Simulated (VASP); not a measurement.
# YSi2Rh2 (I4/mmm) in VASP: single point with r2SCAN

Aim: the single point of YSi2Rh2 with r2SCAN.

Program: VASP 6.6.1. These are calculated values, not measurements. Logs are shortened: lines on timing, memory, paths and dates and some standing lists are left out, and cuts for length are marked.

### Step 1. The cell of the first run

The structure is tetragonal, space group I4/mmm (No. 139). The conventional cell has a = 4.059 Å, b = 4.059 Å, c = 9.988 Å, α = 90.00°, β = 90.00°, γ = 90.00°. Rh (site symmetry -4m2) has 4 Si at 2.38 Å and 4 Rh at 2.87 Å within 3.1 Å. Y (site symmetry 4/mmm) has 10 Si at 3.13 to 3.75 Å and 8 Rh at 3.22 Å and 4 Y at 4.06 Å within 4.1 Å. Within 3.1 Å of Si (site symmetry 4mm) lie 4 Rh at 2.38 Å and 1 Si at 2.50 Å.

### Step 2. Single point, r2SCAN

Input file POSCAR:

```
YSi2Rh2
1.0
    0.0000000000      4.0586290000      0.0000000000
    4.0586290000      0.0000000000      0.0000000000
    2.0293140000      2.0293140000     -4.9938380000
Rh Y Si
2 1 2
Direct
    0.7500000000      0.2500000000      0.5000000000
    0.2500000000      0.7500000000      0.5000000000
    0.0000000000      0.0000000000      0.0000000000
    0.3750000000      0.3750000000      0.2500000000
    0.6250000000      0.6250000000      0.7500000000
```

Input file INCAR.step1:

```
  PREC = Accurate
  ENCUT = 520
  ISMEAR = 0
  SIGMA = 0.0321
  LREAL = F
  LASPH = T
  NELM = 60
  NBANDS = 32
  GGA = PE
  ALGO = Normal
  EDIFF = 1E-4
  LWAVE = T
  LCHARG = F
```

Input file INCAR.step2:

```
  PREC = Accurate
  ENCUT = 520
  EDIFF = 1E-6
  ISMEAR = 0
  SIGMA = 0.0321
  LREAL = F
  LASPH = T
  NELM = 60
  ALGO = Normal
  ISIF = 2
  LWAVE = F
  LCHARG = T
  METAGGA = R2SCAN
  LMIXTAU = T
  LELF = T
  LVHAR = T
  NBANDS = 32
  ISTART = 1
```

Input file KPOINTS:

```
regular mesh
0
Gamma
  9 9 9
```

Potentials or basis: VASP PAW PBE potentials, release 64 (Rh_pv, Y_sv, Si).

Started as:

```bash
$ cat potpaw_PBE.64/Rh_pv/POTCAR potpaw_PBE.64/Y_sv/POTCAR potpaw_PBE.64/Si/POTCAR > POTCAR
$ cp INCAR.step1 INCAR
$ mpirun -np 1 vasp_std > vasp.out
$ cp INCAR.step2 INCAR
$ mpirun -np 1 vasp_std > vasp.out
```

OUTCAR:

```text
PREC = Accurate
   ENCUT = 520
   EDIFF = 1E-6
   ISMEAR = 0
   LREAL = F
   LASPH = T
   NELM = 60
   ISIF = 2
   METAGGA = R2SCAN
   ISTART = 1

 ion  position               nearest neighbor table
   1  0.750  0.250  0.500-   4 2.38   5 2.38   4 2.38   5 2.38   2 2.87   2 2.87   2 2.87   2 2.87
                             3 3.22   3 3.22   3 3.22   3 3.22
   2  0.250  0.750  0.500-   4 2.38   5 2.38   4 2.38   5 2.38   1 2.87   1 2.87   1 2.87   1 2.87
                             3 3.22   3 3.22   3 3.22   3 3.22
   3  0.000  0.000  0.000-   4 3.13   5 3.13   5 3.13   5 3.13   4 3.13   4 3.13   5 3.13   4 3.13
                             2 3.22   1 3.22   2 3.22   1 3.22   1 3.22   2 3.22   2 3.22   1 3.22
   4  0.375  0.375  0.250-   1 2.38   2 2.38   2 2.38   1 2.38   5 2.50   3 3.13   3 3.13   3 3.13
                             3 3.13   3 3.75
   5  0.625  0.625  0.750-   1 2.38   2 2.38   2 2.38   1 2.38   4 2.50   3 3.13   3 3.13   3 3.13
                             3 3.13   3 3.75

  LATTYP: Found a body centered tetragonal cell.
 ALAT       =     4.0586290000
 C/A-ratio  =     2.4608497106

  Lattice vectors:

 A1 = (  -2.0293140000,   2.0293150000,   4.9938380000)
 A2 = (   2.0293150000,  -2.0293140000,   4.9938380000)
 A3 = (   2.0293140000,   2.0293140000,  -4.9938380000)

Analysis of symmetry for initial positions (statically):
=====================================================================
 Subroutine PRICEL returns:
 Original cell was already a primitive cell.

 Routine SETGRP: Setting up the symmetry group for a
 body centered tetragonal supercell.

 Subroutine GETGRP returns: Found 16 space group operations
 (whereof 16 operations were pure point group operations)
 out of a pool of 16 trial point group operations.

The static configuration has the point symmetry D_4h.

Analysis of symmetry for dynamics (positions and initial velocities):
=====================================================================
 Subroutine PRICEL returns:
 Original cell was already a primitive cell.

 Routine SETGRP: Setting up the symmetry group for a
 body centered tetragonal supercell.

 Subroutine GETGRP returns: Found 16 space group operations
 (whereof 16 operations were pure point group operations)
 out of a pool of 16 trial point group operations.

The dynamic configuration has the point symmetry D_4h.

 Subroutine INISYM returns: Found 16 space group operations
 (whereof 16 operations are pure point group operations),
 and found     1 'primitive' translations

----------------------------------------------------------------------------------------

                                     Primitive cell

  volume of cell :      82.2608

  direct lattice vectors                    reciprocal lattice vectors
     0.000000000  4.058629000  0.000000000     0.000000000  0.246388620  0.100123367
     4.058629000  0.000000000  0.000000000     0.246388620  0.000000000  0.100123367
     2.029314000  2.029314000 -4.993838000     0.000000000  0.000000000 -0.200246784

  length of vectors
     4.058629000  4.058629000  5.759743796     0.265954960  0.265954960  0.200246784

  position of ions in fractional coordinates (direct lattice)
     0.750000000  0.250000000  0.500000000
     0.250000000  0.750000000  0.500000000
     0.000000000  0.000000000  0.000000000
     0.375000000  0.375000000  0.250000000
     0.625000000  0.625000000  0.750000000

  ion indices of the primitive-cell ions
   primitive index   ion index
                 1           1
                 2           2
                 3           3
                 4           4
                 5           5

----------------------------------------------------------------------------------------

 KPOINTS: regular mesh

Automatic generation of k-mesh.
 Grid dimensions read from file:
 generate k-points for:    9    9    9

 Generating k-lattice:

  Cartesian coordinates                     Fractional coordinates (reciprocal lattice)
     0.000000000  0.027376513  0.011124819     0.111111111  0.000000000  0.000000000
     0.027376513  0.000000000  0.011124819     0.000000000  0.111111111  0.000000000
     0.000000000  0.000000000 -0.022249643     0.000000000  0.000000000  0.111111111

  Length of vectors
     0.029550551  0.029550551  0.022249643

  Shift w.r.t. Gamma in fractional coordinates (k-lattice)
     0.000000000  0.000000000  0.000000000

 Subroutine IBZKPT returns following result:
 ===========================================

 Found     75 irreducible k-points:

 Following reciprocal coordinates:
            Coordinates               Weight
  0.000000  0.000000  0.000000      1.000000
  0.111111  0.000000 -0.000000      8.000000
  0.222222  0.000000  0.000000      8.000000
  0.333333  0.000000 -0.000000      8.000000
  0.444444  0.000000  0.000000      8.000000
  0.111111  0.111111 -0.000000      8.000000
[... 16 lines left out ...]
 -0.333333  0.333333  0.000000      4.000000
  0.444444  0.444444  0.000000      8.000000
 [... further k-points ...]
   k-points           NKPTS =     75   k-points in BZ     NKDIM =     75   number of bands    NBANDS=     32
   number of dos      NEDOS =    301   number of ions     NIONS =      5
   total plane-waves  NPLWV =  43200
   dimension x,y,z NGX =    30 NGY =   30 NGZ =   48
   dimension x,y,z NGXF=    60 NGYF=   60 NGZF=   96
   ions per type =               2   1   2
   NGX,Y,Z   is equivalent  to a cutoff of  12.29, 12.29, 13.85 a.u.
   NGXF,Y,Z  is equivalent  to a cutoff of  24.58, 24.58, 27.71 a.u.
 SYSTEM =  unknown system
   PREC   = accura    normal or accurate (medium, high low for compatibility)
   ISTART =      1    job   : 0-new  1-cont  2-samecut
   ICHARG =      0    charge: 1-file 2-atom 10-const
   ISPIN  =      1    spin polarized calculation?
   LNONCOLLINEAR =      F non collinear calculations
   LSORBIT =      F    spin-orbit coupling
   LASPH  =      T    aspherical Exc in radial PAW
   ENCUT  =  520.0 eV  38.22 Ry    6.18 a.u.   7.55  7.55 10.71*2*pi/ulx,y,z
   NELM   =     60;   NELMIN=  2; NELMDL=  0     # of ELM steps
   EDIFF  = 0.1E-05   stopping-criterion for ELM
   LREAL  =      F    real-space projection
   EDIFFG = 0.1E-04   stopping-criterion for IOM
   NSW    =      0    number of steps for IOM
   IBRION =     -1    ionic relax: 0-MD 1-quasi-New 2-CG
   NFREE  =      0    steps in history (QN), initial steepest desc. (CG)
   ISIF   =      2    stress and relaxation
   ISYM   =      2    0-nonsym 1-usesym 2-fastsym
   POTIM  = 0.5000    time-step for ionic-motion
   TEBEG  =    0.0;   TEEND  =   0.0 temperature during run
   PSTRESS=    0.0 pullay stress
   NELECT =      49.0000    total number of electrons
   NUPDOWN=      -1.0000    fix difference up-down
   EMIN   =  10.00;   EMAX   =-10.00  energy-range for DOS
   EFERMI =   0.00;   METHOD = LEGACY
   ISMEAR =     0;   SIGMA  =   0.03  broadening in eV -4-tet -1-fermi 0-gaus
   EFERMI_NEDOS =   21; number of points for ismear=-14 and -15
   IALGO  =     38    algorithm
   IMIX   =      4    mixing-type and parameters
     AMIX     =   0.40;   BMIX     =  1.00
     AMIX_MAG =   1.60;   BMIX_MAG =  1.00
  volume/ion in A,a.u.               =      16.45       111.02
  Fermi-wavevector in a.u.,A,eV,Ry     =   1.377450  2.603003 25.815261  1.897368
  Thomas-Fermi vector in A             =   2.502602
   LORBIT       =      0    0 simple, 1 ext, 2 COOP (PROOUT), +10 PAW based schemes
   METAGGA = R2SCAN    functional components
   LHFCALC =     F    Hartree Fock is set to
   AEXX    =    0.0000 exact exchange contribution
   IVDW    =     0    specifies the selected vdW correction
   LEPSILON=     F    determine dielectric tensor
   LRPA    =     F    only Hartree local field effects (RPA)
 non-spin polarized calculation
 Gauss-broadening in eV      SIGMA  =   0.03
  energy-cutoff  :      520.00
  volume of cell :       82.26
 maximum number of plane-waves:      2239
 NGX is ok and might be reduce to    30
   NGX = 15   NGY = 15   NGZ = 21

 number of electron      48.9999992 magnetization

 Free energy of the ion-electron system (eV)
  ---------------------------------------------------
  ext. energy  EPLUGINS =         0.00000000
  ---------------------------------------------------
  free energy    TOTEN  =       -92.09429670 eV

  energy without entropy =      -92.09313818  energy(sigma->0) =      -92.09371744

 E-fermi :   8.8331     XC(G=0): -12.6438

 val. band max:        8.8227630254   @ k =  -0.4444   0.0000   0.1111
 cond. band min:       8.8572326292   @ k =  -0.3333  -0.3333   0.1111
 fundamental gap:      0.0344696038
 Fermi energy:         8.8331284062

 k-point     1 :       0.0000    0.0000    0.0000
  band No.  band energies     occupation
      1     -39.6202      2.00000
      2     -39.6202      2.00000
      3     -39.4136      2.00000
      4     -39.4136      2.00000
      5     -39.3895      2.00000
      6     -39.3398      2.00000
[... 24 lines left out ...]
     31      13.6115      0.00000
     32      14.6501      0.00000

 k-point     2 :       0.1111    0.0000   -0.0000
  band No.  band energies     occupation
      1     -39.6146      2.00000
      2     -39.6140      2.00000
      3     -39.4205      2.00000
      4     -39.4199      2.00000
      5     -39.3880      2.00000
      6     -39.3413      2.00000
[... 24 lines left out ...]
     31      13.9771      0.00000
     32      14.1320      0.00000
[... 733 lines left out ...]
     31      13.3098      0.00000
     32      14.0698      0.00000

 k-point    24 :       0.4444    0.4444    0.0000
  band No.  band energies     occupation
      1     -39.6486      2.00000
      2     -39.6422      2.00000
      3     -39.3996      2.00000
      4     -39.3933      2.00000
      5     -39.3646      2.00000
      6     -39.3629      2.00000
[... 24 lines left out ...]
     31      13.7966      0.00000
     32      14.2310      0.00000

 [... further k-points ...]

------------------------ aborting loop because EDIFF is reached ----------------------------------------

  FORCE on cell =-STRESS in cart. coord.  units (eV):
  Direction    XX          YY          ZZ          XY          YZ          ZX
  --------------------------------------------------------------------------------------
  -------------------------------------------------------------------------------------
  Total       -0.5926354     -0.5926354     -0.6433699     -0.0000000     -0.0000001     -0.0000001
  in kB      -11.5426355    -11.5426355    -12.5307825     -0.0000000     -0.0000013     -0.0000013
  external PRESSURE =     -11.8720179 kB  Pullay stress =       0.0000000 kB

 VOLUME and BASIS-vectors are now :
 -----------------------------------------------------------------------------
  energy-cutoff  :      520.00
  volume of cell :       82.26
      direct lattice vectors                 reciprocal lattice vectors
     0.000000000  4.058629000  0.000000000     0.000000000  0.246388620  0.100123367
     4.058629000  0.000000000  0.000000000     0.246388620  0.000000000  0.100123367
     2.029314000  2.029314000 -4.993838000     0.000000000  0.000000000 -0.200246784

 POSITION                                       TOTAL-FORCE (eV/Angst)
 -----------------------------------------------------------------------------------
      2.02931      4.05863     -2.49692         0.000000     -0.000000     -0.000000
      4.05863      2.02931     -2.49692        -0.000000      0.000000      0.000000
      0.00000      0.00000      0.00000        -0.000000      0.000000      0.000000
      2.02931      2.02931     -1.24846         0.000000      0.000000      0.386388
      4.05863      4.05863     -3.74538        -0.000000     -0.000000     -0.386388
 -----------------------------------------------------------------------------------
    total drift:                                0.000000     -0.000000     -0.000000

  FREE ENERGIE OF THE ION-ELECTRON SYSTEM (eV)
  ---------------------------------------------------
  free  energy   TOTEN  =       -92.0942966969 eV

  energy  without entropy=      -92.0931381766  energy(sigma->0) =      -92.09371744
```

It took 11 min on 1 thread of Intel Xeon Platinum 8259CL at 2.50GHz (Skylake/Cascade Lake), shared host; peak memory 0.36 GiB.

What came out:

```
Free energy   : -92.0943 eV
Pressure      : -1.2 GPa
Largest force : 0.386 eV/Å
```

Forces on the atoms (eV/Å):
```
Rh   0.000  0.000  0.000
Rh   0.000  0.000  0.000
Y    0.000  0.000  0.000
Si   0.000  0.000  0.386
Si   0.000  0.000 -0.386
```

Stress tensor (GPa, compression positive):
```
-1.15  0.00  0.00
 0.00 -1.15  0.00
 0.00  0.00 -1.25
```

Caveat: the PAW data sets were made with another functional, which shifts forces and pressure a little.
